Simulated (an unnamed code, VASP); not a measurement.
# Cross-check of Ni3GeC between VASP and the unnamed code, part 2 of 2

Wanted: the spread between two codes on one cell, functional and k mesh. The cell is taken from a series of runs on this material, whose earlier steps may have relaxed, scaled, displaced or heated it; both programs get it as it stands.

VASP 6.6.1 and the unnamed code.

So far: The structure; the unnamed code: zone-centre phonons, PBEsol; VASP: zone-centre phonons, PBEsol.

## 3. VASP: zone-centre phonons, PBEsol (continued)

Level of this step: PBEsol, no spin polarisation; plane waves and PAW (Ni, Ge_d, C) (VASP).

Numbers of over 12 decimals in the logs are rounded to 6 here.

OUTCAR, selected parts (step 3):

```text
ion  position               nearest neighbor table
   1  0.000  0.500  0.500-   5 1.88   5 1.88   4 2.66   2 2.66   2 2.66   4 2.66   3 2.66   4 2.66
                             4 2.66   2 2.66   3 2.66   3 2.66   2 2.66   3 2.66
   2  0.500  0.500  0.000-   5 1.88   5 1.88   4 2.66   1 2.66   1 2.66   3 2.66   3 2.66   3 2.66
                             4 2.66   3 2.66   1 2.66   4 2.66   1 2.66   4 2.66
   3  0.500  0.000  0.500-   5 1.88   5 1.88   4 2.66   1 2.66   2 2.66   4 2.66   1 2.66   2 2.66
                             2 2.66   2 2.66   1 2.66   4 2.66   4 2.66   1 2.66
   4  0.000  0.000  0.000-   1 2.66   2 2.66   3 2.66   1 2.66   3 2.66   1 2.66   2 2.66   1 2.66
                             2 2.66   3 2.66   3 2.66   2 2.66
   5  0.500  0.500  0.500-   1 1.88   2 1.88   3 1.88   2 1.88   3 1.88   1 1.88

  LATTYP: Found a simple cubic cell.
 ALAT       =     3.7616448710

 Subroutine GETGRP returns: Found 48 space group operations
 (whereof 48 operations were pure point group operations)

The static configuration has the point symmetry O_h .

 Found     84 irreducible k-points:

   k-points           NKPTS =     84   k-points in BZ     NKDIM =     84   number of bands    NBANDS=     30

   dimension x,y,z NGX =    30 NGY =   30 NGZ =   30
   dimension x,y,z NGXF=    60 NGYF=   60 NGZF=   60

   ENCUT  =  600.0 eV  44.10 Ry    6.64 a.u.   7.51  7.51  7.51*2*pi/ulx,y,z

   NELECT =      48.0000    total number of electrons

 k-points in reciprocal lattice and weights: Automatic mesh
   0.00000000  0.00000000  0.00000000       0.001
   0.08333333  0.00000000  0.00000000       0.003
   0.16666667  0.00000000  0.00000000       0.003
   0.25000000  0.00000000  0.00000000       0.003
   0.33333333  0.00000000  0.00000000       0.003
   0.41666667  0.00000000  0.00000000       0.003
   0.50000000  0.00000000  0.00000000       0.002
   0.08333333  0.08333333  0.00000000       0.007
   0.16666667  0.08333333  0.00000000       0.014
[...]
0.33333333  0.33333333  0.25000000       0.014
[...]
POSITION                                       TOTAL-FORCE (eV/Angst)
 -----------------------------------------------------------------------------------
      0.00000      1.88082      1.88082         0.000000      0.000000      0.000000
      1.88082      1.88082      0.00000         0.000000      0.000000      0.000000
      1.88082      0.00000      1.88082         0.000000      0.000000      0.000000
      0.00000      0.00000      0.00000         0.000000      0.000000      0.000000
      1.88082      1.88082      1.88082         0.000000      0.000000      0.000000
 -----------------------------------------------------------------------------------
    total drift:                                0.000000      0.000000     -0.000000

 Eigenvectors and eigenvalues of the dynamical matrix
 ----------------------------------------------------

   1 f  =   18.393478 THz   115.569632 2PiTHz  613.540391 cm-1    76.069279 meV
             X         Y         Z           dx          dy          dz
      0.000000  1.880822  1.880822     0.000000   -0.000000    0.038076
      1.880822  1.880822  0.000000    -0.000000   -0.000000   -0.445411
      1.880822  0.000000  1.880822    -0.000000    0.000000    0.038076
      0.000000  0.000000  0.000000     0.000000    0.000000   -0.031455
      1.880822  1.880822  1.880822    -0.000000   -0.000000    0.893152

   2 f  =   18.393478 THz   115.569632 2PiTHz  613.540391 cm-1    76.069279 meV
             X         Y         Z           dx          dy          dz
      0.000000  1.880822  1.880822     0.445370    0.000512    0.000000
      1.880822  1.880822  0.000000    -0.038073    0.000512    0.000000
      1.880822  0.000000  1.880822    -0.038073   -0.005994   -0.000000
      0.000000  0.000000  0.000000     0.031452   -0.000423   -0.000000
      1.880822  1.880822  1.880822    -0.893071    0.012018   -0.000000

   3 f  =   18.393478 THz   115.569632 2PiTHz  613.540391 cm-1    76.069279 meV
             X         Y         Z           dx          dy          dz
      0.000000  1.880822  1.880822     0.005994   -0.038073    0.000000
      1.880822  1.880822  0.000000    -0.000512   -0.038073    0.000000
      1.880822  0.000000  1.880822    -0.000512    0.445370   -0.000000
      0.000000  0.000000  0.000000     0.000423    0.031452    0.000000
      1.880822  1.880822  1.880822    -0.012018   -0.893071   -0.000000

   4 f  =    3.736695 THz    23.478349 2PiTHz  124.642737 cm-1    15.453723 meV
             X         Y         Z           dx          dy          dz
      0.000000  1.880822  1.880822    -0.345925    0.079737    0.007042
      1.880822  1.880822  0.000000    -0.063569    0.079737    0.038320
      1.880822  0.000000  1.880822    -0.063569    0.433907    0.007042
      0.000000  0.000000  0.000000     0.486330   -0.610022   -0.053873
      1.880822  1.880822  1.880822    -0.149964    0.188105    0.016612

   5 f  =    3.736695 THz    23.478349 2PiTHz  124.642737 cm-1    15.453723 meV
             X         Y         Z           dx          dy          dz
      0.000000  1.880822  1.880822    -0.434710   -0.063767    0.000911
      1.880822  1.880822  0.000000    -0.079884   -0.063767    0.004960
      1.880822  0.000000  1.880822    -0.079884   -0.347003    0.000911
      0.000000  0.000000  0.000000     0.611150    0.487845   -0.006973
      1.880822  1.880822  1.880822    -0.188453   -0.150431    0.002150

   6 f  =    3.736695 THz    23.478349 2PiTHz  124.642737 cm-1    15.453723 meV
             X         Y         Z           dx          dy          dz
      0.000000  1.880822  1.880822    -0.027774    0.004936   -0.101971
      1.880822  1.880822  0.000000    -0.005104    0.004936   -0.554901
      1.880822  0.000000  1.880822    -0.005104    0.026863   -0.101971
      0.000000  0.000000  0.000000     0.039047   -0.037765    0.780125
      1.880822  1.880822  1.880822    -0.012041    0.011645   -0.240558

   7 f  =    2.995572 THz    18.821733 2PiTHz   99.921520 cm-1    12.388684 meV
             X         Y         Z           dx          dy          dz
      0.000000  1.880822  1.880822     0.456861   -0.208352   -0.114972
      1.880822  1.880822  0.000000    -0.455873   -0.208352    0.115221
      1.880822  0.000000  1.880822    -0.455873    0.208803   -0.114972
      0.000000  0.000000  0.000000     0.291191    0.133085    0.073439
      1.880822  1.880822  1.880822     0.276958    0.126581    0.069849

   8 f  =    2.995572 THz    18.821733 2PiTHz   99.921520 cm-1    12.388684 meV
             X         Y         Z           dx          dy          dz
      0.000000  1.880822  1.880822    -0.103565    0.050471   -0.501221
      1.880822  1.880822  0.000000     0.103341    0.050471    0.502307
      1.880822  0.000000  1.880822     0.103341   -0.050580   -0.501221
      0.000000  0.000000  0.000000    -0.066010   -0.032239    0.320157
      1.880822  1.880822  1.880822    -0.062783   -0.030663    0.304509

   9 f  =    2.995572 THz    18.821733 2PiTHz   99.921520 cm-1    12.388684 meV
             X         Y         Z           dx          dy          dz
      0.000000  1.880822  1.880822    -0.214823   -0.467431   -0.002872
      1.880822  1.880822  0.000000     0.214359   -0.467431    0.002879
      1.880822  0.000000  1.880822     0.214359    0.468443   -0.002872
      0.000000  0.000000  0.000000    -0.136922    0.298573    0.001835
      1.880822  1.880822  1.880822    -0.130230    0.283980    0.001745

  10 f/i=    0.009312 THz     0.058509 2PiTHz    0.310615 cm-1     0.038511 meV
             X         Y         Z           dx          dy          dz
      0.000000  1.880822  1.880822    -0.218098    0.414500    0.069965
      1.880822  1.880822  0.000000    -0.216672    0.414500    0.070425
      1.880822  0.000000  1.880822    -0.216672    0.417227    0.069965
      0.000000  0.000000  0.000000    -0.242248    0.463427    0.078224
      1.880822  1.880822  1.880822    -0.098822    0.189049    0.031910

  11 f/i=    0.009312 THz     0.058509 2PiTHz    0.310615 cm-1     0.038511 meV
             X         Y         Z           dx          dy          dz
      0.000000  1.880822  1.880822     0.410409    0.226382   -0.078500
      1.880822  1.880822  0.000000     0.407727    0.226382   -0.079016
      1.880822  0.000000  1.880822     0.407727    0.227871   -0.078500
      0.000000  0.000000  0.000000     0.455855    0.253104   -0.087766
      1.880822  1.880822  1.880822     0.185960    0.103250   -0.035803

  12 f/i=    0.009312 THz     0.058509 2PiTHz    0.310615 cm-1     0.038511 meV
             X         Y         Z           dx          dy          dz
      0.000000  1.880822  1.880822    -0.102967    0.024355   -0.461080
      1.880822  1.880822  0.000000    -0.102294    0.024355   -0.464114
      1.880822  0.000000  1.880822    -0.102294    0.024515   -0.461080
      0.000000  0.000000  0.000000    -0.114369    0.027230   -0.515506
      1.880822  1.880822  1.880822    -0.046655    0.011108   -0.210293

  13 f/i=    2.731808 THz    17.164453 2PiTHz   91.123294 cm-1    11.297843 meV
             X         Y         Z           dx          dy          dz
      0.000000  1.880822  1.880822    -0.000000   -0.701754   -0.011388
      1.880822  1.880822  0.000000     0.086090    0.701754   -0.000000
      1.880822  0.000000  1.880822    -0.086090   -0.000000    0.011388
      0.000000  0.000000  0.000000    -0.000000   -0.000000    0.000000
      1.880822  1.880822  1.880822    -0.000000   -0.000000   -0.000000

  14 f/i=    2.731808 THz    17.164453 2PiTHz   91.123294 cm-1    11.297843 meV
             X         Y         Z           dx          dy          dz
      0.000000  1.880822  1.880822    -0.000000   -0.086273    0.011425
      1.880822  1.880822  0.000000    -0.701731    0.086273    0.000000
      1.880822  0.000000  1.880822     0.701731    0.000000   -0.011425
      0.000000  0.000000  0.000000     0.000000    0.000000   -0.000000
      1.880822  1.880822  1.880822     0.000000    0.000000    0.000000

  15 f/i=    2.731808 THz    17.164453 2PiTHz   91.123294 cm-1    11.297843 meV
             X         Y         Z           dx          dy          dz
      0.000000  1.880822  1.880822     0.000000   -0.009910    0.706923
      1.880822  1.880822  0.000000     0.012728    0.009910    0.000000
      1.880822  0.000000  1.880822    -0.012728    0.000000   -0.706923
      0.000000  0.000000  0.000000    -0.000000    0.000000   -0.000000
      1.880822  1.880822  1.880822     0.000000    0.000000    0.000000

 ELASTIC MODULI CONTR FROM IONIC RELAXATION (kBar)
 Direction    XX          YY          ZZ          XY          YZ          ZX
 --------------------------------------------------------------------------------
 XX           0.0000      0.0000      0.0000      0.0000      0.0000      0.0000
 YY           0.0000      0.0000      0.0000      0.0000      0.0000      0.0000
 ZZ           0.0000      0.0000      0.0000      0.0000      0.0000      0.0000
 XY           0.0000      0.0000      0.0000      0.0000      0.0000      0.0000
 YZ           0.0000      0.0000      0.0000      0.0000      0.0000      0.0000
 ZX           0.0000      0.0000      0.0000      0.0000      0.0000      0.0000
 --------------------------------------------------------------------------------
```

This run has no spin polarisation, so a moment on Ni, if there is one, isn't seen.

## 4. Comparison

Known differences besides the potentials themselves: the data sets hold 72 valence electrons in the unnamed code (on its PAW soft_1 files) and 48 in VASP; the cutoff is 420 eV in the unnamed code and 600 eV in VASP; the unnamed code makes its cores anew for this functional, VASP keeps those of its PBE data sets. Total energies have different zeros and are not compared.

Compared:

```
                                                   quantity  unnamed  VASP  difference
optical mode 1 to 3 (imaginary, printed as negative) (cm⁻¹)   -92.7  -91.1        -1.5
                                 optical mode 4 to 6 (cm⁻¹)    96.2   99.9     -3.77 %
                                 optical mode 7 to 9 (cm⁻¹)   123.5  124.6     -0.88 %
                               optical mode 10 to 12 (cm⁻¹)   601.1  613.5     -2.02 %
```

Modes are paired by rising frequency, not by their patterns, so a pair may set unlike modes beside each other; they are those without the splitting of longitudinal modes.

## 5. Outcome

```yaml
r_m_s_difference_of_the_optical_zone_centre_modes_each_program_s_sorted_by_frequency_zone_centre_phonons_pbesol: 6.5 cm⁻¹
difference_in_optical_mode_4_to_6_zone_centre_phonons_pbesol: -3.8 %
```

In words: The r.m.s. difference of the optical zone-centre modes, each program's sorted by frequency is 6.5 cm⁻¹ (zone-centre phonons, PBEsol). The data sets hold unlike numbers of valence electrons (72 in the unnamed code and 48 in VASP), so part of the differences may come from the potentials. Among the rows given in per cent, the largest difference of the zone-centre phonons, PBEsol pair is in optical mode 4 to 6, -3.8 %. How closely two codes agree says nothing of how well the functional describes the real material.

Measured cost of the runs behind these results (DFPT phonons, PBEsol, Ni3GeC, 5 atoms, k-mesh 12×12×12), on shared hosts:

| program | cutoff | hardware | wall time |
| --- | --- | --- | --- |
| VASP | 600 eV | 1 × NVIDIA H100 80GB HBM3 (shared with other runs) with 1 MPI rank × 3 threads of AMD EPYC 7R13 (Zen 3) | not given |
| unnamed code | 420 eV | 4 threads of Arm Neoverse V2 | 2.4 min |

[Lines on the potential files, build, host, timing and source positions are cut from VASP's logs without a mark.]

[Logs are printed without paths, hosts, clocks, repeated set-up lines and the standing remarks that a program may print on its own settings, such as how far it seeks lower states.]

[Hosts, paths, dates, database ids (printed as entryN), source tags and the programs' standing remarks are cut or masked in the printed files.]

[VASP runs that did not converge can be left out without a line of their own.]
